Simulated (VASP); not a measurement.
# TlSn (P4/mmm) in VASP: a series of runs

The runs below take TlSn through single point, with r2SCAN.

Everything below comes from runs of VASP 6.6.1. Logs are shortened: lines on timing, memory, paths and dates and some standing lists are left out, and cuts for length are marked.

## (1) The cell of the first run

It takes space group P4/mmm (No. 123, tetragonal). Conventional cell: a = 3.395 Å, b = 3.395 Å, c = 4.925 Å, α = 90.00°, β = 90.00°, γ = 90.00°. Within 4.5 Å of Tl (site symmetry 4/mmm) lie 4 Tl at 3.39 Å and 8 Sn at 3.44 Å. Within 4.5 Å of Sn (site symmetry 4/mmm) lie 4 Sn at 3.39 Å and 8 Tl at 3.44 Å.

## (2) Single point, r2SCAN

The input, POSCAR:

```
TlSn
1.0
    3.3949573500      0.0000000000      0.0000000000
    0.0000000000      3.3949573500      0.0000000000
    0.0000000000      0.0000000000      4.9251750900
Tl Sn
1 1
Direct
    0.0000000000      0.0000000000      0.0000000000
    0.5000000000      0.5000000000      0.5000000000
```

The input, INCAR.step1:

```
PREC = Accurate
ENCUT = 520
ISMEAR = -1
SIGMA = 0.1
LREAL = F
LASPH = T
NELM = 80
NBANDS = 20
GGA = PE
ALGO = Normal
EDIFF = 1E-4
LWAVE = T
LCHARG = F
```

The input, INCAR.step2:

```
PREC = Accurate
ENCUT = 520
EDIFF = 1E-6
ISMEAR = -1
SIGMA = 0.1
LREAL = F
LASPH = T
NELM = 80
ALGO = Normal
ISIF = 2
LWAVE = F
LCHARG = F
METAGGA = R2SCAN
LMIXTAU = T
NBANDS = 20
ISTART = 1
```

The input, KPOINTS:

```
Automatic mesh
0
Gamma
  10 10 7
```

Potentials or basis: VASP PAW PBE potentials, release 64 (Tl_d, Sn_d).

The run is started by

```bash
> cat potpaw_PBE.64/Tl_d/POTCAR potpaw_PBE.64/Sn_d/POTCAR > POTCAR
> cp INCAR.step1 INCAR
> mpirun -np 1 vasp_std > vasp.out
> cp INCAR.step2 INCAR
> mpirun -np 1 vasp_std > vasp.out
```

OUTCAR:

```text
PREC = Accurate
   ENCUT = 520
   EDIFF = 1E-6
   ISMEAR = -1
   LREAL = F
   LASPH = T
   NELM = 80
   ISIF = 2
   METAGGA = R2SCAN
   ISTART = 1

 ion  position               nearest neighbor table
   1  0.000  0.000  0.000-   2 3.44   2 3.44   2 3.44   2 3.44   2 3.44   2 3.44   2 3.44   2 3.44

   2  0.500  0.500  0.500-   1 3.44   1 3.44   1 3.44   1 3.44   1 3.44   1 3.44   1 3.44   1 3.44

  LATTYP: Found a simple tetragonal cell.
 ALAT       =     3.3949573500
 C/A-ratio  =     1.4507325372

  Lattice vectors:

 A1 = (   3.3949573500,   0.0000000000,   0.0000000000)
 A2 = (   0.0000000000,   3.3949573500,   0.0000000000)
 A3 = (   0.0000000000,   0.0000000000,   4.9251750900)

Analysis of symmetry for initial positions (statically):
=====================================================================
 Subroutine PRICEL returns:
 Original cell was already a primitive cell.

 Routine SETGRP: Setting up the symmetry group for a
 simple tetragonal supercell.

 Subroutine GETGRP returns: Found 16 space group operations
 (whereof 16 operations were pure point group operations)
 out of a pool of 16 trial point group operations.

The static configuration has the point symmetry D_4h.

Analysis of symmetry for dynamics (positions and initial velocities):
=====================================================================
 Subroutine PRICEL returns:
 Original cell was already a primitive cell.

 Routine SETGRP: Setting up the symmetry group for a
 simple tetragonal supercell.

 Subroutine GETGRP returns: Found 16 space group operations
 (whereof 16 operations were pure point group operations)
 out of a pool of 16 trial point group operations.

The dynamic configuration has the point symmetry D_4h.

 Subroutine INISYM returns: Found 16 space group operations
 (whereof 16 operations are pure point group operations),
 and found     1 'primitive' translations

----------------------------------------------------------------------------------------

                                     Primitive cell

  volume of cell :      56.7663

  direct lattice vectors                    reciprocal lattice vectors
     3.394957350  0.000000000  0.000000000     0.294554510  0.000000000  0.000000000
     0.000000000  3.394957350  0.000000000     0.000000000  0.294554510  0.000000000
     0.000000000  0.000000000  4.925175090     0.000000000  0.000000000  0.203038467

  length of vectors
     3.394957350  3.394957350  4.925175090     0.294554510  0.294554510  0.203038467

  position of ions in fractional coordinates (direct lattice)
     0.000000000  0.000000000  0.000000000
     0.500000000  0.500000000  0.500000000

  ion indices of the primitive-cell ions
   primitive index   ion index
                 1           1
                 2           2

----------------------------------------------------------------------------------------

 KPOINTS: Automatic mesh

Automatic generation of k-mesh.
 Grid dimensions read from file:
 generate k-points for:   10   10    7

 Generating k-lattice:

  Cartesian coordinates                     Fractional coordinates (reciprocal lattice)
     0.029455451  0.000000000  0.000000000     0.100000000  0.000000000  0.000000000
     0.000000000  0.029455451  0.000000000     0.000000000  0.100000000  0.000000000
     0.000000000  0.000000000  0.029005495     0.000000000  0.000000000  0.142857143

  Length of vectors
     0.029455451  0.029455451  0.029005495

  Shift w.r.t. Gamma in fractional coordinates (k-lattice)
     0.000000000  0.000000000  0.000000000

 Subroutine IBZKPT returns following result:
 ===========================================

 Found     84 irreducible k-points:

 Following reciprocal coordinates:
            Coordinates               Weight
  0.000000  0.000000  0.000000      1.000000
  0.100000  0.000000  0.000000      4.000000
  0.200000  0.000000  0.000000      4.000000
  0.300000  0.000000  0.000000      4.000000
  0.400000  0.000000  0.000000      4.000000
  0.500000  0.000000  0.000000      2.000000
[... 16 lines left out ...]
  0.100000  0.000000  0.142857      8.000000
  0.200000  0.000000  0.142857      8.000000
 [... further k-points ...]
   k-points           NKPTS =     84   k-points in BZ     NKDIM =     84   number of bands    NBANDS=     20
   number of dos      NEDOS =    301   number of ions     NIONS =      2
   total plane-waves  NPLWV =  31360
   dimension x,y,z NGX =    28 NGY =   28 NGZ =   40
   dimension x,y,z NGXF=    56 NGYF=   56 NGZF=   80
   ions per type =               1   1
   NGX,Y,Z   is equivalent  to a cutoff of  13.71, 13.71, 13.50 a.u.
   NGXF,Y,Z  is equivalent  to a cutoff of  27.42, 27.42, 27.00 a.u.
 SYSTEM =  unknown system
   PREC   = accura    normal or accurate (medium, high low for compatibility)
   ISTART =      1    job   : 0-new  1-cont  2-samecut
   ICHARG =      0    charge: 1-file 2-atom 10-const
   ISPIN  =      1    spin polarized calculation?
   LNONCOLLINEAR =      F non collinear calculations
   LSORBIT =      F    spin-orbit coupling
   LASPH  =      T    aspherical Exc in radial PAW
   ENCUT  =  520.0 eV  38.22 Ry    6.18 a.u.   6.31  6.31  9.16*2*pi/ulx,y,z
   NELM   =     80;   NELMIN=  2; NELMDL=  0     # of ELM steps
   EDIFF  = 0.1E-05   stopping-criterion for ELM
   LREAL  =      F    real-space projection
   EDIFFG = 0.1E-04   stopping-criterion for IOM
   NSW    =      0    number of steps for IOM
   IBRION =     -1    ionic relax: 0-MD 1-quasi-New 2-CG
   NFREE  =      0    steps in history (QN), initial steepest desc. (CG)
   ISIF   =      2    stress and relaxation
   ISYM   =      2    0-nonsym 1-usesym 2-fastsym
   POTIM  = 0.5000    time-step for ionic-motion
   TEBEG  =    0.0;   TEEND  =   0.0 temperature during run
   PSTRESS=    0.0 pullay stress
   NELECT =      27.0000    total number of electrons
   NUPDOWN=      -1.0000    fix difference up-down
   EMIN   =  10.00;   EMAX   =-10.00  energy-range for DOS
   EFERMI =   0.00;   METHOD = LEGACY
   ISMEAR =    -1;   SIGMA  =   0.10  broadening in eV -4-tet -1-fermi 0-gaus
   EFERMI_NEDOS =   21; number of points for ismear=-14 and -15
   IALGO  =     38    algorithm
   IMIX   =      4    mixing-type and parameters
     AMIX     =   0.40;   BMIX     =  1.00
     AMIX_MAG =   1.60;   BMIX_MAG =  1.00
  volume/ion in A,a.u.               =      28.38       191.54
  Fermi-wavevector in a.u.,A,eV,Ry     =   1.277907  2.414894 22.218950  1.633047
  Thomas-Fermi vector in A             =   2.410480
   LORBIT       =      0    0 simple, 1 ext, 2 COOP (PROOUT), +10 PAW based schemes
   METAGGA = R2SCAN    functional components
   LHFCALC =     F    Hartree Fock is set to
   AEXX    =    0.0000 exact exchange contribution
   IVDW    =     0    specifies the selected vdW correction
   LEPSILON=     F    determine dielectric tensor
   LRPA    =     F    only Hartree local field effects (RPA)
 non-spin polarized calculation
  energy-cutoff  :      520.00
  volume of cell :       56.77
 maximum number of plane-waves:      1552
 NGX is ok and might be reduce to    28
   NGX = 13   NGY = 13   NGZ = 19

 number of electron      26.9999995 magnetization

 Free energy of the ion-electron system (eV)
  ---------------------------------------------------
  ext. energy  EPLUGINS =         0.00000000
  ---------------------------------------------------
  free energy    TOTEN  =       -77.65616246 eV

  energy without entropy =      -77.62425392  energy(sigma->0) =      -77.64020819

 E-fermi :   7.1305     XC(G=0): -10.9444

 val. band max:        7.1208744145   @ k =   0.4000   0.3000   0.2857
 cond. band min:       7.1386047685   @ k =   0.2000   0.2000   0.0000
 fundamental gap:      0.0177303540
 Fermi energy:         7.1304843472

 k-point     1 :       0.0000    0.0000    0.0000
  band No.  band energies     occupation
      1     -15.2080      2.00000
      2     -15.1510      2.00000
      3     -15.0843      2.00000
      4     -15.0843      2.00000
      5     -15.0472      2.00000
      6      -5.2732      2.00000
[... 12 lines left out ...]
     19      16.5511      0.00000
     20      16.5511      0.00000

 k-point     2 :       0.1000    0.0000    0.0000
  band No.  band energies     occupation
      1     -15.1984      2.00000
      2     -15.1462      2.00000
      3     -15.0892      2.00000
      4     -15.0838      2.00000
      5     -15.0513      2.00000
      6      -5.2417      2.00000
[... 12 lines left out ...]
     19      15.8942      0.00000
     20      16.6515      0.00000

 k-point     3 :       0.2000    0.0000    0.0000
  band No.  band energies     occupation
      1     -15.1807      2.00000
      2     -15.1260      2.00000
      3     -15.1021      2.00000
      4     -15.0825      2.00000
      5     -15.0620      2.00000
      6      -5.1814      2.00000
[... 12 lines left out ...]
     19      16.8283      0.00000
     20      18.6268      0.00000

 k-point     4 :       0.3000    0.0000    0.0000
  band No.  band energies     occupation
      1     -15.1706      2.00000
      2     -15.1179      2.00000
      3     -15.0893      2.00000
      4     -15.0809      2.00000
      5     -15.0752      2.00000
      6      -5.1386      2.00000
[... 12 lines left out ...]
     19      16.6311      0.00000
     20      19.4469      0.00000

 k-point     5 :       0.4000    0.0000    0.0000
  band No.  band energies     occupation
      1     -15.1662      2.00000
      2     -15.1307      2.00000
      3     -15.0858      2.00000
      4     -15.0796      2.00000
      5     -15.0556      2.00000
      6      -5.1160      2.00000
[... 12 lines left out ...]
     19      15.8708      0.00000
     20      18.3873      0.00000
[... 353 lines left out ...]
      6      -5.1570      2.00000
[... 12 lines left out ...]
     19      13.4602      0.00000
     20      14.3290      0.00000

 k-point    22 :       0.0000    0.0000    0.1429
  band No.  band energies     occupation
      1     -15.2080      2.00000
      2     -15.1503      2.00000
      3     -15.0843      2.00000
      4     -15.0843      2.00000
      5     -15.0472      2.00000
      6      -5.2733      2.00000
[... 12 lines left out ...]
     19      15.8618      0.00000
     20      15.8618      0.00000

 k-point    23 :       0.1000    0.0000    0.1429
  band No.  band energies     occupation
      1     -15.1984      2.00000
      2     -15.1455      2.00000
      3     -15.0892      2.00000
      4     -15.0838      2.00000
      5     -15.0513      2.00000
      6      -5.2416      2.00000
[... 12 lines left out ...]
     19      15.9717      0.00000
     20      16.2606      0.00000

 k-point    24 :       0.2000    0.0000    0.1429
  band No.  band energies     occupation
      1     -15.1806      2.00000
      2     -15.1255      2.00000
      3     -15.1023      2.00000
      4     -15.0825      2.00000
      5     -15.0620      2.00000
      6      -5.1811      2.00000
[... 12 lines left out ...]
     19      16.2178      0.00000
     20      18.0330      0.00000

 [... further k-points ...]

------------------------ aborting loop because EDIFF is reached ----------------------------------------

  FORCE on cell =-STRESS in cart. coord.  units (eV):
  Direction    XX          YY          ZZ          XY          YZ          ZX
  --------------------------------------------------------------------------------------
  -------------------------------------------------------------------------------------
  Total        0.2337068      0.2337068      0.3114763      0.0000000      0.0000000     -0.0000000
  in kB        6.5961672      6.5961672      8.7911426      0.0000000      0.0000000     -0.0000000
  external PRESSURE =       7.3278257 kB  Pullay stress =       0.0000000 kB

 VOLUME and BASIS-vectors are now :
 -----------------------------------------------------------------------------
  energy-cutoff  :      520.00
  volume of cell :       56.77
      direct lattice vectors                 reciprocal lattice vectors
     3.394957350  0.000000000  0.000000000     0.294554510  0.000000000  0.000000000
     0.000000000  3.394957350  0.000000000     0.000000000  0.294554510  0.000000000
     0.000000000  0.000000000  4.925175090     0.000000000  0.000000000  0.203038467

 POSITION                                       TOTAL-FORCE (eV/Angst)
 -----------------------------------------------------------------------------------
      0.00000      0.00000      0.00000         0.000000      0.000000      0.000000
      1.69748      1.69748      2.46259         0.000000      0.000000      0.000000
 -----------------------------------------------------------------------------------
    total drift:                                0.000000      0.000000      0.000000

  FREE ENERGIE OF THE ION-ELECTRON SYSTEM (eV)
  ---------------------------------------------------
  free  energy   TOTEN  =       -77.6561624588 eV

  energy  without entropy=      -77.6242539173  energy(sigma->0) =      -77.64020819
```

Wall time 5.7 min (1 thread of Oxide Virtual Turin-like, shared host); peak memory 0.21 GiB.

What came out:

| Quantity | Value |
| --- | --- |
| Free energy | -77.6562 eV |
| Pressure | 0.7 GPa |
| Band gap on the k mesh | zero (an odd number of electrons rules out a gap without spin polarisation) |

Caveat: the PAW data sets were made with another functional, which shifts forces and pressure a little; spin-orbit coupling is left out, which moves the levels of the heavy elements.

## (3) Single point, r2SCAN

This run uses another cell than the first one, of 28.96 Å³/atom.

The input, POSCAR:

```
TlSn
1.0
    3.4178969400      0.0000000000      0.0000000000
    0.0000000000      3.4178969400      0.0000000000
    0.0000000000      0.0000000000      4.9584543100
Tl Sn
1 1
Direct
    0.0000000000      0.0000000000      0.0000000000
    0.5000000000      0.5000000000      0.5000000000
```

The input, INCAR.step1:

```
SYSTEM = TlSn
  ALGO = Normal
  EDIFF = 1E-4
  ENCUT = 520
  GGA = PE
  ISMEAR = -1
  LASPH = .TRUE.
  LCHARG = .FALSE.
  LREAL = .FALSE.
  LWAVE = .TRUE.
  NBANDS = 20
  NELM = 80
  PREC = Accurate
  SIGMA = 0.1
```

The input, INCAR.step2:

```
SYSTEM = TlSn
  ALGO = Normal
  EDIFF = 1E-7
  ENCUT = 520
  ISIF = 2
  ISMEAR = -1
  ISTART = 1
  LASPH = .TRUE.
  LCHARG = .FALSE.
  LMIXTAU = .TRUE.
  LREAL = .FALSE.
  LWAVE = .FALSE.
  METAGGA = R2SCAN
  NBANDS = 20
  NELM = 80
  PREC = Accurate
  SIGMA = 0.1
```

The input, KPOINTS:

```
k-points
0
G
  10 10 7
  0 0 0
```

Potentials or basis: VASP PAW PBE potentials, release 64 (Tl_d, Sn_d).

The run is started by

```bash
> cat potpaw_PBE.64/Tl_d/POTCAR potpaw_PBE.64/Sn_d/POTCAR > POTCAR
> cp INCAR.step1 INCAR
> mpirun -np 1 vasp_std > vasp.out
> cp INCAR.step2 INCAR
> mpirun -np 1 vasp_std > vasp.out
```

Run time: 8.1 min. Hardware: 1 thread of Oxide Virtual Turin-like, shared host; peak memory 0.22 GiB.

It converged, with:

- Free energy: -77.6589 eV
- Pressure: -0.1 GPa
- Band gap on the k mesh: zero (an odd number of electrons rules out a gap without spin polarisation)

Stress tensor (GPa, compression positive):
```
-0.22  0.00  0.00
 0.00 -0.22  0.00
 0.00  0.00  0.08
```

Levels at points of the mesh, in eV from the Fermi level:
```tsv
k point	band 11	band 12	band 13	band 14	band 15	band 16	band 17	band 18
(0.00, 0.00, 0.00)	-10.86	-4.68	-3.01	3.09	3.09	6.94	7.29	9.13
(0.50, 0.00, 0.00)	-7.60	-6.92	-0.47	0.48	0.67	1.54	5.90	7.91
(0.50, 0.50, 0.00)	-4.74	-3.97	-2.85	-2.85	2.00	3.07	3.07	4.13
```

Caveat: the PAW data sets were made with another functional, which shifts forces and pressure a little; spin-orbit coupling is left out, which moves the levels of the heavy elements.

## (4) Single point, r2SCAN

This run uses another cell than the first one, of 29.54 Å³/atom.

The input, POSCAR:

```
TlSn
1.0
    3.4405326800      0.0000000000      0.0000000000
    0.0000000000      3.4405326800      0.0000000000
    0.0000000000      0.0000000000      4.9912927200
Tl Sn
1 1
Direct
    0.0000000000      0.0000000000      0.0000000000
    0.5000000000      0.5000000000      0.5000000000
```

The input, INCAR.step1:

```
ALGO = Normal ; EDIFF = 1E-4
ENCUT = 520 ; GGA = PE
ISMEAR = -1 ; LASPH = True
LCHARG = False ; LREAL = False
LWAVE = True ; NBANDS = 20
NELM = 60 ; PREC = Accurate
SIGMA = 0.1
```

The input, INCAR.step2:

```
ALGO = Normal ; EDIFF = 1E-6
ENCUT = 520 ; ISIF = 2
ISMEAR = -1 ; ISTART = 1
LASPH = True ; LCHARG = True
LELF = True ; LMIXTAU = True
LREAL = False ; LVHAR = True
LWAVE = False ; METAGGA = R2SCAN
NBANDS = 20 ; NELM = 60
PREC = Accurate ; SIGMA = 0.1
```

The input, KPOINTS:

```
k-points
0
Gamma
  10 10 7
```

Potentials or basis: VASP PAW PBE potentials, release 64 (Tl_d, Sn_d).

The run is started by

```bash
> cat potpaw_PBE.64/Tl_d/POTCAR potpaw_PBE.64/Sn_d/POTCAR > POTCAR
> cp INCAR.step1 INCAR
> mpirun -np 1 vasp_std > vasp.out
> cp INCAR.step2 INCAR
> mpirun -np 1 vasp_std > vasp.out
```

OUTCAR:

```text
EDIFF = 1E-6
   ENCUT = 520
   ISIF = 2
   ISMEAR = -1
   ISTART = 1
   LASPH = True
   LREAL = False
   METAGGA = R2SCAN
   NELM = 60
   PREC = Accurate

 ion  position               nearest neighbor table
   1  0.000  0.000  0.000-   2 3.49   2 3.49   2 3.49   2 3.49   2 3.49   2 3.49   2 3.49   2 3.49

   2  0.500  0.500  0.500-   1 3.49   1 3.49   1 3.49   1 3.49   1 3.49   1 3.49   1 3.49   1 3.49

  LATTYP: Found a simple tetragonal cell.
 ALAT       =     3.4405326800
[... 744 lines left out ...]

  FORCE on cell =-STRESS in cart. coord.  units (eV):
  Direction    XX          YY          ZZ          XY          YZ          ZX
  --------------------------------------------------------------------------------------
  -------------------------------------------------------------------------------------
  Total       -0.3644242     -0.3644242     -0.2266862      0.0000000      0.0000000      0.0000000
  in kB       -9.8821948     -9.8821948     -6.1471149      0.0000000      0.0000000      0.0000000
  external PRESSURE =      -8.6371682 kB  Pullay stress =       0.0000000 kB

 VOLUME and BASIS-vectors are now :
 -----------------------------------------------------------------------------
  energy-cutoff  :      520.00
  volume of cell :       59.08
      direct lattice vectors                 reciprocal lattice vectors
     3.440532680  0.000000000  0.000000000     0.290652667  0.000000000  0.000000000
     0.000000000  3.440532680  0.000000000     0.000000000  0.290652667  0.000000000
     0.000000000  0.000000000  4.991292720     0.000000000  0.000000000  0.200348899

 POSITION                                       TOTAL-FORCE (eV/Angst)
 -----------------------------------------------------------------------------------
      0.00000      0.00000      0.00000         0.000000      0.000000      0.000000
      1.72027      1.72027      2.49565         0.000000      0.000000      0.000000
 -----------------------------------------------------------------------------------
    total drift:                                0.000000      0.000000      0.000000

  FREE ENERGIE OF THE ION-ELECTRON SYSTEM (eV)
  ---------------------------------------------------
  free  energy   TOTEN  =       -77.6558350703 eV

  energy  without entropy=      -77.6225248092  energy(sigma->0) =      -77.63917994
```

OUTCAR.step1:

```text
EDIFF = 1E-4
   ENCUT = 520
   GGA = PE
   ISMEAR = -1
   LASPH = True
[... 775 lines left out ...]
      0.00000      0.00000      0.00000         0.000000      0.000000      0.000000
      1.72027      1.72027      2.49565         0.000000      0.000000      0.000000
 -----------------------------------------------------------------------------------
    total drift:                                0.000000      0.000000      0.000000

  FREE ENERGIE OF THE ION-ELECTRON SYSTEM (eV)
  ---------------------------------------------------
  free  energy   TOTEN  =        -5.9833722380 eV

  energy  without entropy=       -5.9482169656  energy(sigma->0) =       -5.96579460
```

It took 7.3 min on 1 thread of Oxide Virtual Turin-like, shared host; peak memory 0.22 GiB.

Results:

```yaml
Free_energy: -77.6558 eV
Pressure: -0.9 GPa
Band_gap_on_the_k_mesh: zero (an odd number of electrons rules out a gap without spin polarisation)
```

Caveat: the PAW data sets were made with another functional, which shifts forces and pressure a little; spin-orbit coupling is left out, which moves the levels of the heavy elements.

(Continued in part 2 of 2.)

The gap in the log of VASP goes by the Fermi energy; the results here count the filled bands.